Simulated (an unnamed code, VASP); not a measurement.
# Cross-check of Ga8Sb8SO2 between VASP and the unnamed code, part 2 of 2

Wanted: the spread between two codes on one cell, functional and k mesh.

VASP 6.6.1 and the unnamed code.

So far: Starting point; the unnamed code: single point, LDA.

The database entry behind the starting cell differs from later determinations by our own check (about 0.4 % long), so it need not match the best structure at ambient conditions.

## 3. VASP: single point, LDA

Level of this step: LDA; plane waves and PAW (Sb, Ga, O, S) (VASP).

The same cell, functional (in two slightly different forms), mesh and smearing now go to VASP, with its own data sets and cutoff.

Lines of VASP's logs that name or quote its potential files are left out.

The input, INCAR:

```
SYSTEM = Ga8Sb8SO2
PREC = Normal
ENCUT = 400
EDIFF = 1E-05
NELM = 120
ISMEAR = 0
SIGMA = 0.05
LREAL = Auto
ALGO = Fast
GGA = CA
NBANDS = 60
LORBIT = 11
LWAVE = .FALSE.
LCHARG = .FALSE.
NCORE = 4
IDIPOL = 3
LDIPOL = .TRUE.
DIPOL = 0.5 0.5 0.483
ISYM = 0
```

The input, POSCAR:

```
Ga8Sb8SO2
1.0
    8.6521585746      0.0000000000      0.0000000000
   -4.3260792873      7.4929891232      0.0000000000
    0.0000000000      0.0000000000     22.4152861836
Sb Ga O S
8 8 2 1
Direct
    0.5000000000      0.0000000000      0.3461923200
    0.5000000000      0.5000000000      0.3461923200
    0.0000000000      0.0000000000      0.3461923200
    0.0000000000      0.5000000000      0.3461923200
    0.6806538262      0.8105892547      0.5257495567
    0.6814327339      0.3400882302      0.5237689327
    0.1859441195      0.8217198442      0.5008860078
    0.1901956010      0.3303865800      0.5186507868
    0.1666666700      0.8333333300      0.3855876400
    0.1666666700      0.3333333300      0.3855876400
    0.6666666700      0.8333333300      0.3855876400
    0.6666666700      0.3333333300      0.3855876400
    0.3362824298      0.6676617076      0.5620886183
    0.3331383788      0.1319469768      0.5580572887
    0.8893641889      0.6781939881      0.5698088338
    0.8459045034      0.1570544143      0.5436585918
    0.2552732945      0.7166712427      0.6428972785
    0.2473624721      0.0107015447      0.6402933668
    0.1403410722      0.8068837857      0.6560749541
```

The input, KPOINTS:

```
Automatic mesh
0
Gamma
2 2 1
0 0 0
```

Potentials, in the order of the species: Sb, Ga, O and S (PBE family, release 64).

Launch:

```sh
> mpirun -np 4 vasp_std
```

Numbers of over 12 decimals in the logs are rounded to 6 here.

The program printed:

```text
[banner, memory and clock lines left out]
running    4 mpi-ranks, on    1 nodes
 distrk:  each k-point on    4 cores,    1 groups
 distr:  one band on    4 cores,    1 groups

 POSCAR found type information on POSCAR SbGaO S
 POSCAR found :  4 types and      19 ions
|                                                                             |
|               ----> ADVICE to this user running VASP <----                  |
|                                                                             |
|     You enforced a specific xc type in the INCAR file but a different       |
|     [... a line on the potential file left out ...]
|     I HOPE YOU KNOW WHAT YOU ARE DOING!                                     |
|                                                                             |

 LDA part: xc-table for (Slater(with rela. corr.)+CA(PZ))
 , standard interpolation
 POSCAR, INCAR and KPOINTS ok, starting setup
 FFT: planning ... GRIDC
 FFT: planning ... GRID_SOFT
 FFT: planning ... GRID
 WAVECAR not read
 entering main loop
       N       E                     dE             d eps       ncg     rms          rms(c)
DAV:   1     0.505339422817E+03    0.50534E+03   -0.20915E+04   480   0.776E+02
DAV:   2     0.142931091126E+02   -0.49105E+03   -0.46977E+03   696   0.164E+02
DAV:   3    -0.807044929721E+02   -0.94998E+02   -0.92693E+02   656   0.752E+01
DAV:   4    -0.857551621968E+02   -0.50507E+01   -0.49557E+01   616   0.191E+01
DAV:   5    -0.859184529169E+02   -0.16329E+00   -0.16314E+00   728   0.350E+00    0.272E+01
RMM:   6    -0.827652414088E+02    0.31532E+01   -0.12989E+01   590   0.888E+00    0.156E+01
RMM:   7    -0.824502206916E+02    0.31502E+00   -0.20024E+00   555   0.369E+00    0.471E+00
RMM:   8    -0.824051830006E+02    0.45038E-01   -0.57265E-01   611   0.202E+00    0.101E+00
RMM:   9    -0.823997104864E+02    0.54725E-02   -0.10140E-01   599   0.918E-01    0.947E-01
RMM:  10    -0.823880766112E+02    0.11634E-01   -0.27726E-02   606   0.503E-01    0.558E-01
RMM:  11    -0.823889702680E+02   -0.89366E-03   -0.10535E-02   581   0.288E-01    0.269E-01
RMM:  12    -0.823892238267E+02   -0.25356E-03   -0.32310E-03   600   0.168E-01    0.105E-01
RMM:  13    -0.823899281351E+02   -0.70431E-03   -0.16540E-03   672   0.107E-01    0.823E-02
RMM:  14    -0.823914508039E+02   -0.15227E-02   -0.40984E-04   604   0.549E-02    0.274E-02
RMM:  15    -0.823926577192E+02   -0.12069E-02   -0.49303E-04   602   0.516E-02    0.447E-02
RMM:  16    -0.823932101083E+02   -0.55239E-03   -0.12562E-04   553   0.263E-02    0.142E-02
RMM:  17    -0.823936407656E+02   -0.43066E-03   -0.12327E-04   558   0.242E-02    0.140E-02
RMM:  18    -0.823937835490E+02   -0.14278E-03   -0.25747E-05   463   0.124E-02    0.589E-03
RMM:  19    -0.823938455302E+02   -0.61981E-04   -0.12594E-05   427   0.864E-03    0.597E-03
RMM:  20    -0.823938763440E+02   -0.30814E-04   -0.56209E-06   390   0.612E-03    0.152E-03
RMM:  21    -0.823938879466E+02   -0.11603E-04   -0.20580E-06   324   0.363E-03    0.229E-03
RMM:  22    -0.823939004466E+02   -0.12500E-04   -0.72779E-07   243   0.279E-03    0.758E-04
RMM:  23    -0.823939082456E+02   -0.77990E-05   -0.35269E-07   212   0.247E-03
   1 F= -.82393908E+02 E0= -.82383255E+02  d E =-.213069E-01
```

Parts of OUTCAR (step 3):

```text
ion  position               nearest neighbor table
   1  0.500  0.000  0.346-   9 2.65  12 2.65  11 2.65
   2  0.500  0.500  0.346-  10 2.65  11 2.65  12 2.65
   3  0.000  0.000  0.346-  11 2.65  10 2.65   9 2.65
   4  0.000  0.500  0.346-  12 2.65   9 2.65  10 2.65
   5  0.681  0.811  0.526-  16 2.63  13 2.72  15 2.76  11 3.15
   6  0.681  0.340  0.524-  16 2.64  14 2.74  15 2.76  12 3.10
   7  0.186  0.822  0.501-   9 2.60  14 2.66  13 2.66  15 2.71
   8  0.190  0.330  0.519-  16 2.64  13 2.72  14 2.72  10 2.99
   9  0.167  0.833  0.386-   7 2.60   1 2.65   4 2.65   3 2.65
  10  0.167  0.333  0.386-   2 2.65   3 2.65   4 2.65   8 2.99
  11  0.667  0.833  0.386-   3 2.65   2 2.65   1 2.65   5 3.15
  12  0.667  0.333  0.386-   4 2.65   1 2.65   2 2.65   6 3.10
  13  0.336  0.668  0.562-  17 2.06   7 2.66   8 2.72   5 2.72
  14  0.333  0.132  0.558-  18 2.07   7 2.66   8 2.72   6 2.74
  15  0.889  0.678  0.570-  19 2.70   7 2.71   6 2.76   5 2.76
  16  0.846  0.157  0.544-   5 2.63   8 2.64   6 2.64
  17  0.255  0.717  0.643-  19 1.57  13 2.06
  18  0.247  0.011  0.640-  19 1.57  14 2.07
  19  0.140  0.807  0.656-  18 1.57  17 1.57  15 2.70

 Found      4 irreducible k-points:

   k-points           NKPTS =      4   k-points in BZ     NKDIM =      4   number of bands    NBANDS=     60

   dimension x,y,z NGX =    42 NGY =   42 NGZ =  112
   dimension x,y,z NGXF=    84 NGYF=   84 NGZF=  224

   ENCUT  =  400.0 eV  29.40 Ry    5.42 a.u.  14.11 14.11 36.55*2*pi/ulx,y,z

   NELECT =      82.0000    total number of electrons

 k-points in reciprocal lattice and weights: Automatic mesh
   0.00000000  0.00000000  0.00000000       0.250
   0.50000000  0.00000000  0.00000000       0.250
   0.00000000  0.50000000  0.00000000       0.250
   0.50000000  0.50000000  0.00000000       0.250

 dipolmoment           0.000000      0.000000     -0.084241 electrons x Angstroem

 average (electrostatic) potential at core
       1 -93.8377       2 -93.8558       3 -93.7227       4 -93.7298       5 -94.0600
       6 -94.0366       7 -93.9468       8 -94.0209       9 -18.9655      10 -18.9862
      11 -19.0537      12 -19.0297      13 -19.3197      14 -19.2754      15 -19.1918
      16 -19.3243      17 -78.4199      18 -78.3747      19 -96.2550

 E-fermi :  -2.4518

 k-point     1 :       0.0000    0.0000    0.0000
  band No.  band energies     occupation
    ...
     35      -3.3873      2.00000
     36      -3.0063      2.00000
     37      -2.9228      2.00000
     38      -2.8015      2.00000
     39      -2.4887      1.70438
     40      -2.3949      0.10793
     41      -2.1513      0.00000
     42      -2.0917      0.00000
     43      -1.5687      0.00000
     44      -1.3291      0.00000
    ...

 k-point     2 :       0.5000    0.0000    0.0000
  band No.  band energies     occupation
    ...
     38      -2.9334      2.00000
     39      -2.8096      2.00000
     40      -2.6438      2.00000
     41      -2.4955      1.78362
     42      -2.4422      0.78642
     43      -1.2033      0.00000
     44      -0.8438      0.00000
     45      -0.7300      0.00000
     46      -0.6569      0.00000
     47      -0.2324      0.00000
    ...

 k-point     3 :       0.0000    0.5000    0.0000
  band No.  band energies     occupation
    ...
     38      -2.9118      2.00000
     39      -2.9063      2.00000
     40      -2.6210      2.00000
     41      -2.5558      1.99674
     42      -2.4842      1.64055
     43      -1.1345      0.00000
     44      -0.8679      0.00000
     45      -0.7506      0.00000
     46      -0.5048      0.00000
     47      -0.2744      0.00000
    ...

  Total      -15.3845632    -14.3512401     -9.6980248     -0.1733438      0.1958086     -0.4314111
  in kB      -16.9617982    -15.8225382    -10.6922723     -0.1911151      0.2158830     -0.4756397
  external PRESSURE =     -14.4922029 kB  Pullay stress =       0.0000000 kB

  energy-cutoff  :      400.00
  volume of cell :     1453.19
      direct lattice vectors                 reciprocal lattice vectors
     8.652158575  0.000000000  0.000000000     0.115578094  0.066729044  0.000000000
    -4.326079287  7.492989123  0.000000000     0.000000000  0.133458088  0.000000000
     0.000000000  0.000000000 22.415286184     0.000000000  0.000000000  0.044612413

 POSITION                                       TOTAL-FORCE (eV/Angst)
 -----------------------------------------------------------------------------------
      4.32608      0.00000      7.76000         0.102844      0.076605     -0.003618
      2.16304      3.74649      7.76000         0.081457      0.108944      0.013055
      0.00000      0.00000      7.76000         0.010731      0.095704     -0.142524
     -2.16304      3.74649      7.76000         0.077161     -0.064844     -0.193231
      2.38245      6.07374     11.78483        -0.017351      0.079013     -0.041638
      4.42462      2.54828     11.74043         0.000239     -0.064953     -0.002310
     -1.94601      6.15714     11.22750        -0.060709      0.083987      0.164412
      0.21632      2.47558     11.62571        -0.099321     -0.050515     -0.007269
     -2.16304      6.24416      8.64306        -0.095693     -0.057899     -0.031586
      0.00000      2.49766      8.64306        -0.081247     -0.122315      0.672160
      2.16304      6.24416      8.64306         0.054918     -0.104599      0.566921
      4.32608      2.49766      8.64306         0.022705     -0.016794      0.635515
      0.02121      5.00278     12.59938        -0.185247      0.051185      0.088239
      2.31155      0.98868     12.50901        -0.044307     -0.168187      0.133063
      4.76100      5.08170     12.77243         0.095257      0.037691     -0.273018
      6.63947      1.17681     12.18626         0.017035      0.047643     -0.188253
     -0.89171      5.37001     14.41073        -0.407098      0.252423     -0.455163
      2.09392      0.08019     14.35236         0.124762     -0.503486     -0.352046
     -2.27639      6.04597     14.70611         0.403867      0.320397     -0.582709
 -----------------------------------------------------------------------------------
    total drift:                               -0.005639      0.017321      0.166664

  FREE ENERGIE OF THE ION-ELECTRON SYSTEM (eV)
  ---------------------------------------------------
  free  energy   TOTEN  =       -82.3939082456 eV

  energy  without entropy=      -82.3726013506  energy(sigma->0) =      -82.38325480

 vacuum level on the upper side and lower side of the slab         2.616         2.872

 total charge
# of ion       s       p       d       tot
------------------------------------------
    1        1.182   1.256   0.018   2.456
    2        1.183   1.254   0.018   2.455
    3        1.182   1.258   0.018   2.459
    4        1.181   1.259   0.018   2.459
    5        1.177   1.246   0.019   2.443
    6        1.177   1.246   0.019   2.442
    7        1.161   1.326   0.025   2.513
    8        1.171   1.267   0.020   2.458
    9        1.146   1.136   0.094   2.376
   10        1.161   1.019   0.074   2.254
   11        1.169   0.987   0.071   2.227
   12        1.166   0.997   0.072   2.235
   13        1.134   0.975   0.117   2.225
   14        1.136   0.972   0.114   2.222
   15        1.182   0.911   0.068   2.162
   16        1.193   0.965   0.063   2.222
   17        1.597   3.448   0.000   5.046
   18        1.597   3.450   0.000   5.047
   19        1.351   2.135   0.000   3.486
--------------------------------------------------
tot         23.248  27.107   0.831  51.186

[... 1 further part left out ...]
```

The PAW data sets were made with PBE, though LDA sets exist; this is a small mismatch.

## 4. Comparison

Known differences besides the potentials themselves: the two LDA forms differ slightly; the data sets hold 242 valence electrons in the unnamed code (default PAW (the set named soft_2) files) and 82 in VASP; the cutoff is 420 eV in the unnamed code and 400 eV in VASP (PREC = Normal, projectors in real space); the unnamed code makes its cores anew for this functional, VASP keeps those of its PBE data sets; VASP's log shows a relativistic correction to its local exchange, the unnamed code's none. Total energies have different zeros and are not compared.

Forces on 8 of the 19 atoms, those with the largest forces and the largest differences (eV/Å; atoms numbered as in POSCAR):

| atom | unnamed code x, y, z | VASP x, y, z |
| --- | --- | --- |
| Sb1 | 0.092, 0.069, 0.058 | 0.103, 0.077, -0.004 |
| Ga10 | -0.078, -0.112, 0.613 | -0.081, -0.122, 0.672 |
| Ga11 | 0.058, -0.100, 0.508 | 0.055, -0.105, 0.567 |
| Ga12 | 0.025, -0.009, 0.575 | 0.023, -0.017, 0.636 |
| Ga15 | 0.109, 0.040, -0.299 | 0.095, 0.038, -0.273 |
| O17 | -0.453, 0.260, -0.463 | -0.407, 0.252, -0.455 |
| O18 | 0.110, -0.557, -0.352 | 0.125, -0.503, -0.352 |
| S19 | 0.473, 0.355, -0.641 | 0.404, 0.320, -0.583 |

The forces differ by 30 meV/Å r.m.s., which is 12.8 % of the r.m.s. force of 0.23 eV/Å (both taken over all components).

## 5. Further runs

Further runs change the set-up of one program: the unnamed code's method, potentials or start, or VASP's data sets, cutoff or form of LDA. The table gives the unnamed code less VASP for each quantity, since a change that brings one quantity closer may part another.

| run | r.m.s. force difference (meV/Å) |
| --- | --- |
| as above | 30 |
| cores kept as stored | 28 |
| norm-conserving potentials (cutoff 1143 eV) | 50 |

Wall times of the further runs, in the table's order: the unnamed code 15 s and the unnamed code 63 s, on 8 threads of Arm Neoverse N1, shared host.

## 6. Summary of results

| Item | Value |
| --- | --- |
| r.m.s. force difference (single point, LDA) | 13 % of the r.m.s. force |

In words: The r.m.s. force difference is 13 % of the r.m.s. force (single point, LDA), beyond the 3 % picked in this series as the mark of a large difference. Single point, LDA, norm-conserving potentials (cutoff 1143 eV): r.m.s. force difference goes from 30 to 50 meV/Å. 1 further run of this series is not shown here. How closely two codes agree says nothing of how well the functional describes the real material.

[Lines on the potential files, build, host, timing and source positions are cut from VASP's logs without a mark.]

[Logs are printed without paths, hosts, clocks, repeated set-up lines and the standing remarks that a program may print on its own settings, such as how far it seeks lower states.]

[Hosts, paths, dates, database ids (printed as entryN), source tags and the programs' standing remarks are cut or masked in the printed files.]

[VASP's PBE data sets in a run with another functional are called a small mismatch above; for pressures it isn't always small: they can move by 1 GPa and more.]
